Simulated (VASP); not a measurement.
# CaZn3 (Pm-3m) in VASP: further runs

The runs below take CaZn3 through single point, with r2SCAN.

All numbers are computed with VASP 6.6.1; they aren't measurements. Logs are shortened: lines on timing, memory, paths and dates and some standing lists are left out, and cuts for length are marked.

## Step 1: The cell of the first run

It takes space group Pm-3m (No. 221, cubic). The conventional cell has a = 4.306 Å, b = 4.306 Å, c = 4.306 Å, α = 90.00°, β = 90.00°, γ = 90.00°. Ca (site symmetry m-3m) has 12 Zn at 3.04 Å within 4.0 Å. Zn (site symmetry 4/mmm) has 4 Ca at 3.04 Å and 8 Zn at 3.04 Å within 4.0 Å.

## Step 2: Single point, r2SCAN

The input, POSCAR:

```
CaZn3
1.0
    4.3057462375      0.0000000000      0.0000000000
    0.0000000000      4.3057462375      0.0000000000
    0.0000000000      0.0000000000      4.3057462375
Ca Zn
1 3
Direct
    0.0000000000      0.0000000000      0.0000000000
    0.5000000000      0.5000000000      0.0000000000
    0.5000000000      0.0000000000      0.5000000000
    0.0000000000      0.5000000000      0.5000000000
```

The input, INCAR.step1:

```
ALGO = Normal
EDIFF = 1E-4
ENCUT = 520
GGA = PE
ISMEAR = -1
LASPH = True
LCHARG = False
LREAL = False
LWAVE = True
NBANDS = 31
NELM = 60
PREC = Accurate
SIGMA = 0.1
```

The input, INCAR.step2:

```
ALGO = Normal
EDIFF = 1E-6
ENCUT = 520
ISIF = 2
ISMEAR = -1
ISTART = 1
LASPH = True
LCHARG = False
LMIXTAU = True
LREAL = False
LWAVE = False
METAGGA = R2SCAN
NBANDS = 31
NELM = 60
PREC = Accurate
SIGMA = 0.1
```

The input, KPOINTS:

```
k-points
0
Gamma
  5 5 5
```

Potentials or basis: VASP PAW PBE potentials, release 64 (Ca_sv, Zn).

Started as:

```console
$ cat potpaw_PBE.64/Ca_sv/POTCAR potpaw_PBE.64/Zn/POTCAR > POTCAR
$ cp INCAR.step1 INCAR
$ mpirun -np 1 vasp_std > vasp.out
$ cp INCAR.step2 INCAR
$ mpirun -np 1 vasp_std > vasp.out
```

OUTCAR:

```text
EDIFF = 1E-6
   ENCUT = 520
   ISIF = 2
   ISMEAR = -1
   ISTART = 1
   LASPH = True
   LREAL = False
   METAGGA = R2SCAN
   NELM = 60
   PREC = Accurate

 ion  position               nearest neighbor table
   1  0.000  0.000  0.000-   2 3.04   3 3.04   4 3.04   3 3.04   4 3.04   2 3.04   4 3.04   4 3.04
                             2 3.04   3 3.04   3 3.04   2 3.04
   2  0.500  0.500  0.000-   1 3.04   3 3.04   4 3.04   3 3.04   4 3.04   1 3.04   3 3.04   3 3.04
                             1 3.04   4 3.04   4 3.04   1 3.04
   3  0.500  0.000  0.500-   1 3.04   2 3.04   4 3.04   1 3.04   2 3.04   2 3.04   4 3.04   2 3.04
                             1 3.04   4 3.04   1 3.04   4 3.04
   4  0.000  0.500  0.500-   1 3.04   2 3.04   3 3.04   1 3.04   2 3.04   1 3.04   3 3.04   1 3.04
                             2 3.04   3 3.04   2 3.04   3 3.04

  LATTYP: Found a simple cubic cell.
 ALAT       =     4.3057462375

  Lattice vectors:

 A1 = (   4.3057462375,   0.0000000000,   0.0000000000)
 A2 = (   0.0000000000,   4.3057462375,   0.0000000000)
 A3 = (   0.0000000000,   0.0000000000,   4.3057462375)

Analysis of symmetry for initial positions (statically):
=====================================================================
 Subroutine PRICEL returns:
 Original cell was already a primitive cell.

 Routine SETGRP: Setting up the symmetry group for a
 simple cubic supercell.

 Subroutine GETGRP returns: Found 48 space group operations
 (whereof 48 operations were pure point group operations)
 out of a pool of 48 trial point group operations.

The static configuration has the point symmetry O_h .

Analysis of symmetry for dynamics (positions and initial velocities):
=====================================================================
 Subroutine PRICEL returns:
 Original cell was already a primitive cell.

 Routine SETGRP: Setting up the symmetry group for a
 simple cubic supercell.

 Subroutine GETGRP returns: Found 48 space group operations
 (whereof 48 operations were pure point group operations)
 out of a pool of 48 trial point group operations.

The dynamic configuration has the point symmetry O_h .

 Subroutine INISYM returns: Found 48 space group operations
 (whereof 48 operations are pure point group operations),
 and found     1 'primitive' translations

----------------------------------------------------------------------------------------

                                     Primitive cell

  volume of cell :      79.8262

  direct lattice vectors                    reciprocal lattice vectors
     4.305746238  0.000000000  0.000000000     0.232247779  0.000000000  0.000000000
     0.000000000  4.305746238  0.000000000     0.000000000  0.232247779  0.000000000
     0.000000000  0.000000000  4.305746238     0.000000000  0.000000000  0.232247779

  length of vectors
     4.305746238  4.305746238  4.305746238     0.232247779  0.232247779  0.232247779

  position of ions in fractional coordinates (direct lattice)
     0.000000000  0.000000000  0.000000000
     0.500000000  0.500000000  0.000000000
     0.500000000  0.000000000  0.500000000
     0.000000000  0.500000000  0.500000000

  ion indices of the primitive-cell ions
   primitive index   ion index
                 1           1
                 2           2
                 3           3
                 4           4

----------------------------------------------------------------------------------------

 KPOINTS: k-points

Automatic generation of k-mesh.
 Grid dimensions read from file:
 generate k-points for:    5    5    5

 Generating k-lattice:

  Cartesian coordinates                     Fractional coordinates (reciprocal lattice)
     0.046449556  0.000000000  0.000000000     0.200000000  0.000000000  0.000000000
     0.000000000  0.046449556  0.000000000     0.000000000  0.200000000  0.000000000
     0.000000000  0.000000000  0.046449556     0.000000000  0.000000000  0.200000000

  Length of vectors
     0.046449556  0.046449556  0.046449556

  Shift w.r.t. Gamma in fractional coordinates (k-lattice)
     0.000000000  0.000000000  0.000000000

 Subroutine IBZKPT returns following result:
 ===========================================

 Found     10 irreducible k-points:

 Following reciprocal coordinates:
            Coordinates               Weight
  0.000000  0.000000  0.000000      1.000000
  0.200000  0.000000  0.000000      6.000000
  0.400000  0.000000  0.000000      6.000000
  0.200000  0.200000  0.000000     12.000000
  0.400000  0.200000  0.000000     24.000000
  0.400000  0.400000  0.000000     12.000000
  0.200000  0.200000  0.200000      8.000000
  0.400000  0.200000  0.200000     24.000000
  0.400000  0.400000  0.200000     24.000000
  0.400000  0.400000  0.400000      8.000000
   k-points           NKPTS =     10   k-points in BZ     NKDIM =     10   number of bands    NBANDS=     31
   number of dos      NEDOS =    301   number of ions     NIONS =      4
   total plane-waves  NPLWV =  32768
   dimension x,y,z NGX =    32 NGY =   32 NGZ =   32
   dimension x,y,z NGXF=    64 NGYF=   64 NGZF=   64
   ions per type =               1   3
   NGX,Y,Z   is equivalent  to a cutoff of  12.36, 12.36, 12.36 a.u.
   NGXF,Y,Z  is equivalent  to a cutoff of  24.71, 24.71, 24.71 a.u.
 SYSTEM =  unknown system
   PREC   = accura    normal or accurate (medium, high low for compatibility)
   ISTART =      1    job   : 0-new  1-cont  2-samecut
   ICHARG =      0    charge: 1-file 2-atom 10-const
   ISPIN  =      1    spin polarized calculation?
   LNONCOLLINEAR =      F non collinear calculations
   LSORBIT =      F    spin-orbit coupling
   LASPH  =      T    aspherical Exc in radial PAW
   ENCUT  =  520.0 eV  38.22 Ry    6.18 a.u.   8.01  8.01  8.01*2*pi/ulx,y,z
   NELM   =     60;   NELMIN=  2; NELMDL=  0     # of ELM steps
   EDIFF  = 0.1E-05   stopping-criterion for ELM
   LREAL  =      F    real-space projection
   EDIFFG = 0.1E-04   stopping-criterion for IOM
   NSW    =      0    number of steps for IOM
   IBRION =     -1    ionic relax: 0-MD 1-quasi-New 2-CG
   NFREE  =      0    steps in history (QN), initial steepest desc. (CG)
   ISIF   =      2    stress and relaxation
   ISYM   =      2    0-nonsym 1-usesym 2-fastsym
   POTIM  = 0.5000    time-step for ionic-motion
   TEBEG  =    0.0;   TEEND  =   0.0 temperature during run
   PSTRESS=    0.0 pullay stress
   NELECT =      46.0000    total number of electrons
   NUPDOWN=      -1.0000    fix difference up-down
   EMIN   =  10.00;   EMAX   =-10.00  energy-range for DOS
   EFERMI =   0.00;   METHOD = LEGACY
   ISMEAR =    -1;   SIGMA  =   0.10  broadening in eV -4-tet -1-fermi 0-gaus
   EFERMI_NEDOS =   21; number of points for ismear=-14 and -15
   IALGO  =     38    algorithm
   IMIX   =      4    mixing-type and parameters
     AMIX     =   0.40;   BMIX     =  1.00
     AMIX_MAG =   1.60;   BMIX_MAG =  1.00
  volume/ion in A,a.u.               =      19.96       134.67
  Fermi-wavevector in a.u.,A,eV,Ry     =   1.362320  2.574411 25.251253  1.855915
  Thomas-Fermi vector in A             =   2.488819
   LORBIT       =      0    0 simple, 1 ext, 2 COOP (PROOUT), +10 PAW based schemes
   METAGGA = R2SCAN    functional components
   LHFCALC =     F    Hartree Fock is set to
   AEXX    =    0.0000 exact exchange contribution
   IVDW    =     0    specifies the selected vdW correction
   LEPSILON=     F    determine dielectric tensor
   LRPA    =     F    only Hartree local field effects (RPA)
 non-spin polarized calculation
  energy-cutoff  :      520.00
  volume of cell :       79.83
 maximum number of plane-waves:      2188
   NGX = 17   NGY = 17   NGZ = 17

 number of electron      46.0000078 magnetization

 Free energy of the ion-electron system (eV)
  ---------------------------------------------------
  ext. energy  EPLUGINS =         0.00000000
  ---------------------------------------------------
  free energy    TOTEN  =       -33.96243025 eV

  energy without entropy =      -33.88876289  energy(sigma->0) =      -33.92559657

 E-fermi :   2.5405     XC(G=0): -11.1045

 val. band max:        2.4827875189   @ k =   0.4000   0.4000   0.4000
 cond. band min:       2.6336550151   @ k =   0.4000   0.2000   0.2000
 fundamental gap:      0.1508674961
 Fermi energy:         2.5405252192

 k-point     1 :       0.0000    0.0000    0.0000
  band No.  band energies     occupation
      1     -39.9497      2.00000
      2     -20.1337      2.00000
      3     -20.1337      2.00000
      4     -20.1337      2.00000
      5      -5.8632      2.00000
      6      -5.2403      2.00000
[... 23 lines left out ...]
     30       8.6834      0.00000
     31       8.6834      0.00000

 k-point     2 :       0.2000    0.0000    0.0000
  band No.  band energies     occupation
      1     -39.9491      2.00000
      2     -20.1505      2.00000
      3     -20.1330      2.00000
      4     -20.1330      2.00000
      5      -5.5197      2.00000
      6      -5.2164      2.00000
[... 23 lines left out ...]
     30       8.4135      0.00000
     31       9.6149      0.00000

 k-point     3 :       0.4000    0.0000    0.0000
  band No.  band energies     occupation
      1     -39.9481      2.00000
      2     -20.1773      2.00000
      3     -20.1317      2.00000
      4     -20.1317      2.00000
      5      -5.1743      2.00000
      6      -5.1704      2.00000
[... 23 lines left out ...]
     30       7.9491      0.00000
     31       9.1663      0.00000

 k-point     4 :       0.2000    0.2000    0.0000
  band No.  band energies     occupation
      1     -39.9485      2.00000
      2     -20.1503      2.00000
      3     -20.1477      2.00000
      4     -20.1322      2.00000
      5      -5.2782      2.00000
      6      -5.1878      2.00000
[... 23 lines left out ...]
     30       8.0413      0.00000
     31       8.8647      0.00000

 k-point     5 :       0.4000    0.2000    0.0000
  band No.  band energies     occupation
      1     -39.9475      2.00000
      2     -20.1748      2.00000
      3     -20.1467      2.00000
      4     -20.1309      2.00000
      5      -5.1375      2.00000
      6      -5.1187      2.00000
[... 23 lines left out ...]
     30       8.0057      0.00000
     31       8.7849      0.00000

 k-point     6 :       0.4000    0.4000    0.0000
  band No.  band energies     occupation
      1     -39.9466      2.00000
      2     -20.1712      2.00000
      3     -20.1702      2.00000
      4     -20.1296      2.00000
      5      -5.1032      2.00000
      6      -5.0688      2.00000
[... 23 lines left out ...]
     30       8.1068      0.00000
     31       8.1297      0.00000

 k-point     7 :       0.2000    0.2000    0.2000
  band No.  band energies     occupation
      1     -39.9479      2.00000
      2     -20.1501      2.00000
      3     -20.1463      2.00000
      4     -20.1463      2.00000
      5      -5.2524      2.00000
      6      -5.1555      2.00000
[... 23 lines left out ...]
     30       8.0622      0.00000
     31       8.0622      0.00000

 k-point     8 :       0.4000    0.2000    0.2000
  band No.  band energies     occupation
      1     -39.9469      2.00000
      2     -20.1723      2.00000
      3     -20.1464      2.00000
      4     -20.1440      2.00000
      5      -5.1852      2.00000
      6      -5.1081      2.00000
[... 23 lines left out ...]
     30       7.7005      0.00000
     31       9.3656      0.00000

 k-point     9 :       0.4000    0.4000    0.2000
  band No.  band energies     occupation
      1     -39.9460      2.00000
      2     -20.1688      2.00000
      3     -20.1678      2.00000
      4     -20.1429      2.00000
      5      -5.1715      2.00000
      6      -5.1165      2.00000
[... 23 lines left out ...]
     30       8.5408      0.00000
     31       8.7203      0.00000

 k-point    10 :       0.4000    0.4000    0.4000
  band No.  band energies     occupation
      1     -39.9452      2.00000
      2     -20.1652      2.00000
      3     -20.1638      2.00000
      4     -20.1638      2.00000
      5      -5.2279      2.00000
      6      -5.1983      2.00000
[... 23 lines left out ...]
     30       8.7532      0.00000
     31       8.7532      0.00000

------------------------ aborting loop because EDIFF is reached ----------------------------------------

  FORCE on cell =-STRESS in cart. coord.  units (eV):
  Direction    XX          YY          ZZ          XY          YZ          ZX
  --------------------------------------------------------------------------------------
  -------------------------------------------------------------------------------------
  Total       -0.3728697     -0.3728697     -0.3728697      0.0000000      0.0000000      0.0000000
  in kB       -7.4838040     -7.4838040     -7.4838040      0.0000000      0.0000000      0.0000000
  external PRESSURE =      -7.4838040 kB  Pullay stress =       0.0000000 kB

 VOLUME and BASIS-vectors are now :
 -----------------------------------------------------------------------------
  energy-cutoff  :      520.00
  volume of cell :       79.83
      direct lattice vectors                 reciprocal lattice vectors
     4.305746238  0.000000000  0.000000000     0.232247779  0.000000000  0.000000000
     0.000000000  4.305746238  0.000000000     0.000000000  0.232247779  0.000000000
     0.000000000  0.000000000  4.305746238     0.000000000  0.000000000  0.232247779

 POSITION                                       TOTAL-FORCE (eV/Angst)
 -----------------------------------------------------------------------------------
      0.00000      0.00000      0.00000         0.000000      0.000000      0.000000
      2.15287      2.15287      0.00000         0.000000      0.000000      0.000000
      2.15287      0.00000      2.15287         0.000000      0.000000      0.000000
      0.00000      2.15287      2.15287         0.000000      0.000000      0.000000
 -----------------------------------------------------------------------------------
    total drift:                                0.000000     -0.000000     -0.000000

  FREE ENERGIE OF THE ION-ELECTRON SYSTEM (eV)
  ---------------------------------------------------
  free  energy   TOTEN  =       -33.9624302517 eV

  energy  without entropy=      -33.8887628879  energy(sigma->0) =      -33.92559657
```

It took 54 s on 1 thread of AMD EPYC 9R45 (Zen 5), shared host; peak memory 0.16 GiB.

What came out:

* Free energy: -33.9624 eV
* Pressure: -0.7 GPa
* Band gap on the k mesh: zero (band 23 reaches 2.98 eV, above the bottom of band 24 at 1.76 eV)

Caveat: the PAW data sets were made with another functional, which shifts forces and pressure a little.

(Continued in part 2 of 2.)
